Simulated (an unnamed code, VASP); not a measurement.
# SrHfO3: VASP beside the unnamed code

Aim: how closely do two programs agree when they are given the same cell, functional and k mesh? The cell is taken from a series of runs on this material, whose earlier steps may have relaxed, scaled, displaced or heated it; both programs get it as it stands.

Main program and level: unnamed code; plane waves, with VASP 6.6.1 beside it; PBE0.

## (1) Set-up

The structure is cubic, space group Pm-3m (No. 221). Conventional cell: a = 4.114 Å, b = 4.114 Å, c = 4.114 Å, α = 90.00°, β = 90.00°, γ = 90.00°. Sr has 12 O at 2.91 Å nearest. Nearest to Hf lie 6 O at 2.06 Å. Nearest to O lie 2 Hf at 2.06 Å and 4 Sr at 2.91 Å. Farther neighbours and most contacts between anions are not listed.

As a file:

```
Sr Hf O
1.0
     4.11380    0.00000    0.00000
     0.00000    4.11380    0.00000
     0.00000    0.00000    4.11380
Sr Hf O
1 1 3
Direct
  0.50000 0.50000 0.50000
  0.00000 0.00000 0.00000
  0.50000 0.00000 0.00000
  0.00000 0.50000 0.00000
  0.00000 0.00000 0.50000
```

## (2) VASP: single point, PBE0

With cell and atoms fixed, the geometry can't cause a difference; cores, projectors, grids and the points listed under the comparison can.

Lines of VASP's logs that name or quote its potential files are left out.

The run reads the wave functions of an earlier VASP run, which isn't shown here.

File INCAR:

```
SYSTEM = SrHfO3
PREC = Accurate
ENCUT = 520
EDIFF = 1E-06
NELM = 100
ISMEAR = 0
SIGMA = 0.01
LREAL = .FALSE.
ALGO = Normal
LHFCALC = .TRUE.
AEXX = 0.25
GGA = PE
LASPH = .TRUE.
NBANDS = 25
PRECFOCK = Fast
LORBIT = 11
LWAVE = .FALSE.
LCHARG = .FALSE.
KPAR = 8
ISIF = 2
```

File POSCAR:

```
SrHfO3
1.0
    4.1138000000      0.0000000000      0.0000000000
    0.0000000000      4.1138000000      0.0000000000
    0.0000000000      0.0000000000      4.1138000000
Sr Hf O
1 1 3
Direct
    0.5000000000      0.5000000000      0.5000000000
    0.0000000000      0.0000000000      0.0000000000
    0.5000000000      0.0000000000      0.0000000000
    0.0000000000      0.5000000000      0.0000000000
    0.0000000000      0.0000000000      0.5000000000
```

File KPOINTS:

```
Automatic mesh
0
Gamma
4 4 4
0 0 0
```

The projector-augmented-wave data sets are Sr_sv, Hf_pv and O (PBE family, release 64).

Run with:

```console
$ mpirun -np 8 vasp_std
```

Numbers of over 12 decimals in the logs are rounded to 6 here.

What it wrote:

```text
[banner, memory and clock lines left out]
running    8 mpi-ranks, on    1 nodes
 distrk:  each k-point on    1 cores,    8 groups
 distr:  one band on    1 cores,    1 groups

 POSCAR found type information on POSCAR SrHfO
 POSCAR found :  3 types and       5 ions
|                                                                             |
|           W    W    AA    RRRRR   N    N  II  N    N   GGGG   !!!           |
|           W    W   A  A   R    R  NN   N  II  NN   N  G    G  !!!           |
|           W    W  A    A  R    R  N N  N  II  N N  N  G       !!!           |
|           W WW W  AAAAAA  RRRRR   N  N N  II  N  N N  G  GGG   !            |
|           WW  WW  A    A  R   R   N   NN  II  N   NN  G    G                |
|           W    W  A    A  R    R  N    N  II  N    N   GGGG   !!!           |
|                                                                             |
|     For optimal performance we recommend to set                             |
|       NCORE = 2 up to number-of-cores-per-socket                            |
|     NCORE specifies how many cores store one orbital (NPAR=cpu/NCORE).      |
|     This setting can greatly improve the performance of VASP for DFT.       |
|     The default, NCORE=1 might be grossly inefficient on modern             |
|     multi-core architectures or massively parallel machines. Do your        |
|     Unfortunately you need to use the default for GW and RPA                |
|     calculations (for HF NCORE is supported but not extensively tested      |
|     yet).                                                                   |
|                                                                             |

 LDA part: xc-table for (Slater+PW92), standard interpolation
 found WAVECAR, reading the header
 POSCAR, INCAR and KPOINTS ok, starting setup
 FFT: planning ... GRIDC
 FFT: planning ... GRID_SOFT
 FFT: planning ... GRID
 reading WAVECAR
 the WAVECAR file was read successfully
 initial charge from wavefunction
 entering main loop
       N       E                     dE             d eps       ncg     rms          rms(c)
DAV:   1    -0.541736087935E+02   -0.54174E+02   -0.10194E+00   511   0.855E+00    0.295E+00
DAV:   2    -0.541789130656E+02   -0.53043E-02   -0.71430E-02   636   0.187E+00    0.197E+00
DAV:   3    -0.541717069393E+02    0.72061E-02   -0.19650E-02   540   0.913E-01    0.144E+00
DAV:   4    -0.541710259646E+02    0.68097E-03   -0.34319E-03   598   0.396E-01    0.109E+00
DAV:   5    -0.541705793415E+02    0.44662E-03   -0.68576E-04   683   0.186E-01    0.667E-01
DAV:   6    -0.541704877476E+02    0.91594E-04   -0.19221E-04   675   0.987E-02    0.385E-01
DAV:   7    -0.541704579834E+02    0.29764E-04   -0.23827E-05   779   0.410E-02    0.234E-01
DAV:   8    -0.541704487687E+02    0.92147E-05   -0.11663E-05   634   0.248E-02    0.148E-01
DAV:   9    -0.541704468168E+02    0.19519E-05   -0.33398E-06   541   0.134E-02    0.903E-02
DAV:  10    -0.541704463545E+02    0.46227E-06   -0.87668E-07   423   0.818E-03
   1 F= -.54170446E+02 E0= -.54170446E+02  d E =-.153771E-79
```

Hardware: 8 MPI ranks of Intel Xeon Platinum 8259CL at 2.50GHz (Skylake/Cascade Lake), shared host.

OUTCAR, selected parts (step 2):

```text
ion  position               nearest neighbor table
   1  0.500  0.500  0.500-   3 2.91   4 2.91   5 2.91   3 2.91   4 2.91   3 2.91   5 2.91   3 2.91
                             4 2.91   5 2.91   4 2.91   5 2.91   2 3.56   2 3.56   2 3.56   2 3.56
   2  0.000  0.000  0.000-   3 2.06   4 2.06   5 2.06   5 2.06   4 2.06   3 2.06   1 3.56   1 3.56
                             1 3.56   1 3.56   1 3.56   1 3.56   1 3.56   1 3.56
   3  0.500  0.000  0.000-   2 2.06   2 2.06   1 2.91   1 2.91   1 2.91   1 2.91
   4  0.000  0.500  0.000-   2 2.06   2 2.06   1 2.91   1 2.91   1 2.91   1 2.91
   5  0.000  0.000  0.500-   2 2.06   2 2.06   1 2.91   1 2.91   1 2.91   1 2.91

  LATTYP: Found a simple cubic cell.
 ALAT       =     4.1138000000

 Subroutine GETGRP returns: Found 48 space group operations
 (whereof 48 operations were pure point group operations)

The static configuration has the point symmetry O_h .

 Found     10 irreducible k-points:

   k-points           NKPTS =     10   k-points in BZ     NKDIM =     64   number of bands    NBANDS=     25

   dimension x,y,z NGX =    32 NGY =   32 NGZ =   32
   dimension x,y,z NGXF=    64 NGYF=   64 NGZF=   64

   ENCUT  =  520.0 eV  38.22 Ry    6.18 a.u.   7.65  7.65  7.65*2*pi/ulx,y,z

   NELECT =      38.0000    total number of electrons

 k-points in reciprocal lattice and weights: Automatic mesh
   0.00000000  0.00000000  0.00000000       0.016
   0.25000000  0.00000000  0.00000000       0.094
   0.50000000  0.00000000  0.00000000       0.047
   0.25000000  0.25000000  0.00000000       0.188
   0.50000000  0.25000000  0.00000000       0.188
   0.50000000  0.50000000  0.00000000       0.047
   0.25000000  0.25000000  0.25000000       0.125
   0.50000000  0.25000000  0.25000000       0.188
   0.50000000  0.50000000  0.25000000       0.094
   0.50000000  0.50000000  0.50000000       0.016

  exchange ACFDT corr.  =         0.00000000  see jH, gK, PRB 81, 115126

 average (electrostatic) potential at core
       1 -32.2487       2 -32.9863       3 -64.0861       4 -64.0861       5 -64.0861

 E-fermi :   1.1331

 k-point     1 :       0.0000    0.0000    0.0000
  band No.  band energies     occupation
    ...
     15      -0.0882      2.00000
     16      -0.0882      2.00000
     17       0.6222      2.00000
     18       0.6222      2.00000
     19       0.6222      2.00000
     20       7.0346      0.00000
     21       7.0346      0.00000
     22       7.0346      0.00000
     23       7.9581      0.00000
     24       8.3570      0.00000
    ...

 k-point     2 :       0.2500    0.0000    0.0000
  band No.  band energies     occupation
    ...
     15      -0.6097      2.00000
     16      -0.6097      2.00000
     17      -0.4468      2.00000
     18       0.4774      2.00000
     19       0.4774      2.00000
     20       7.2993      0.00000
     21       8.3987      0.00000
     22       8.3987      0.00000
     23       9.0171      0.00000
     24       9.2043      0.00000
    ...

 k-point     3 :       0.5000    0.0000    0.0000
  band No.  band energies     occupation
    ...
     15      -1.2110      2.00000
     16      -1.2110      2.00000
     17      -0.7633      2.00000
     18       0.3975      2.00000
     19       0.3975      2.00000
     20       7.6415      0.00000
     21       9.9457      0.00000
     22      10.0970      0.00000
     23      10.0970      0.00000
     24      10.1015      0.00000
    ...

  Total       -0.6595292     -0.6595292     -0.6595292      0.0000000     -0.0000000     -0.0000000
  in kB      -15.1780190    -15.1780190    -15.1780190      0.0000000     -0.0000000     -0.0000000
  external PRESSURE =     -15.1780190 kB  Pullay stress =       0.0000000 kB

  energy-cutoff  :      520.00
  volume of cell :       69.62
      direct lattice vectors                 reciprocal lattice vectors
     4.113800000  0.000000000  0.000000000     0.243084253  0.000000000  0.000000000
     0.000000000  4.113800000  0.000000000     0.000000000  0.243084253  0.000000000
     0.000000000  0.000000000  4.113800000     0.000000000  0.000000000  0.243084253

 POSITION                                       TOTAL-FORCE (eV/Angst)
 -----------------------------------------------------------------------------------
      2.05690      2.05690      2.05690         0.000000      0.000000      0.000000
      0.00000      0.00000      0.00000         0.000000      0.000000      0.000000
      2.05690      0.00000      0.00000         0.000000      0.000000      0.000000
      0.00000      2.05690      0.00000         0.000000      0.000000      0.000000
      0.00000      0.00000      2.05690         0.000000      0.000000      0.000000
 -----------------------------------------------------------------------------------
    total drift:                                0.000001     -0.000000     -0.000000

  FREE ENERGIE OF THE ION-ELECTRON SYSTEM (eV)
  ---------------------------------------------------
  free  energy   TOTEN  =       -54.1704463545 eV

  energy  without entropy=      -54.1704463545  energy(sigma->0) =      -54.17044635

 total charge
# of ion       s       p       d       tot
------------------------------------------
    1        1.992   5.826   0.134   7.952
    2        0.358   6.811   1.489   8.658
    3        1.563   3.542   0.000   5.104
    4        1.563   3.542   0.000   5.104
    5        1.563   3.542   0.000   5.104
--------------------------------------------------
tot          7.038  23.263   1.623  31.923

[... 3 further parts left out ...]
```

The run ends at a pressure of -1.52 GPa.

(Part 1 of 2 ends here.)

[Lines on the potential files, build, host, timing and source positions are cut from VASP's logs without a mark.]

[Logs are printed without paths, hosts, clocks, repeated set-up lines and the standing remarks that a program may print on its own settings, such as how far it seeks lower states.]

[Hosts, paths, dates, database ids (printed as entryN), source tags and the programs' standing remarks are cut or masked in the printed files.]

[VASP runs that did not converge can be left out without a line of their own.]
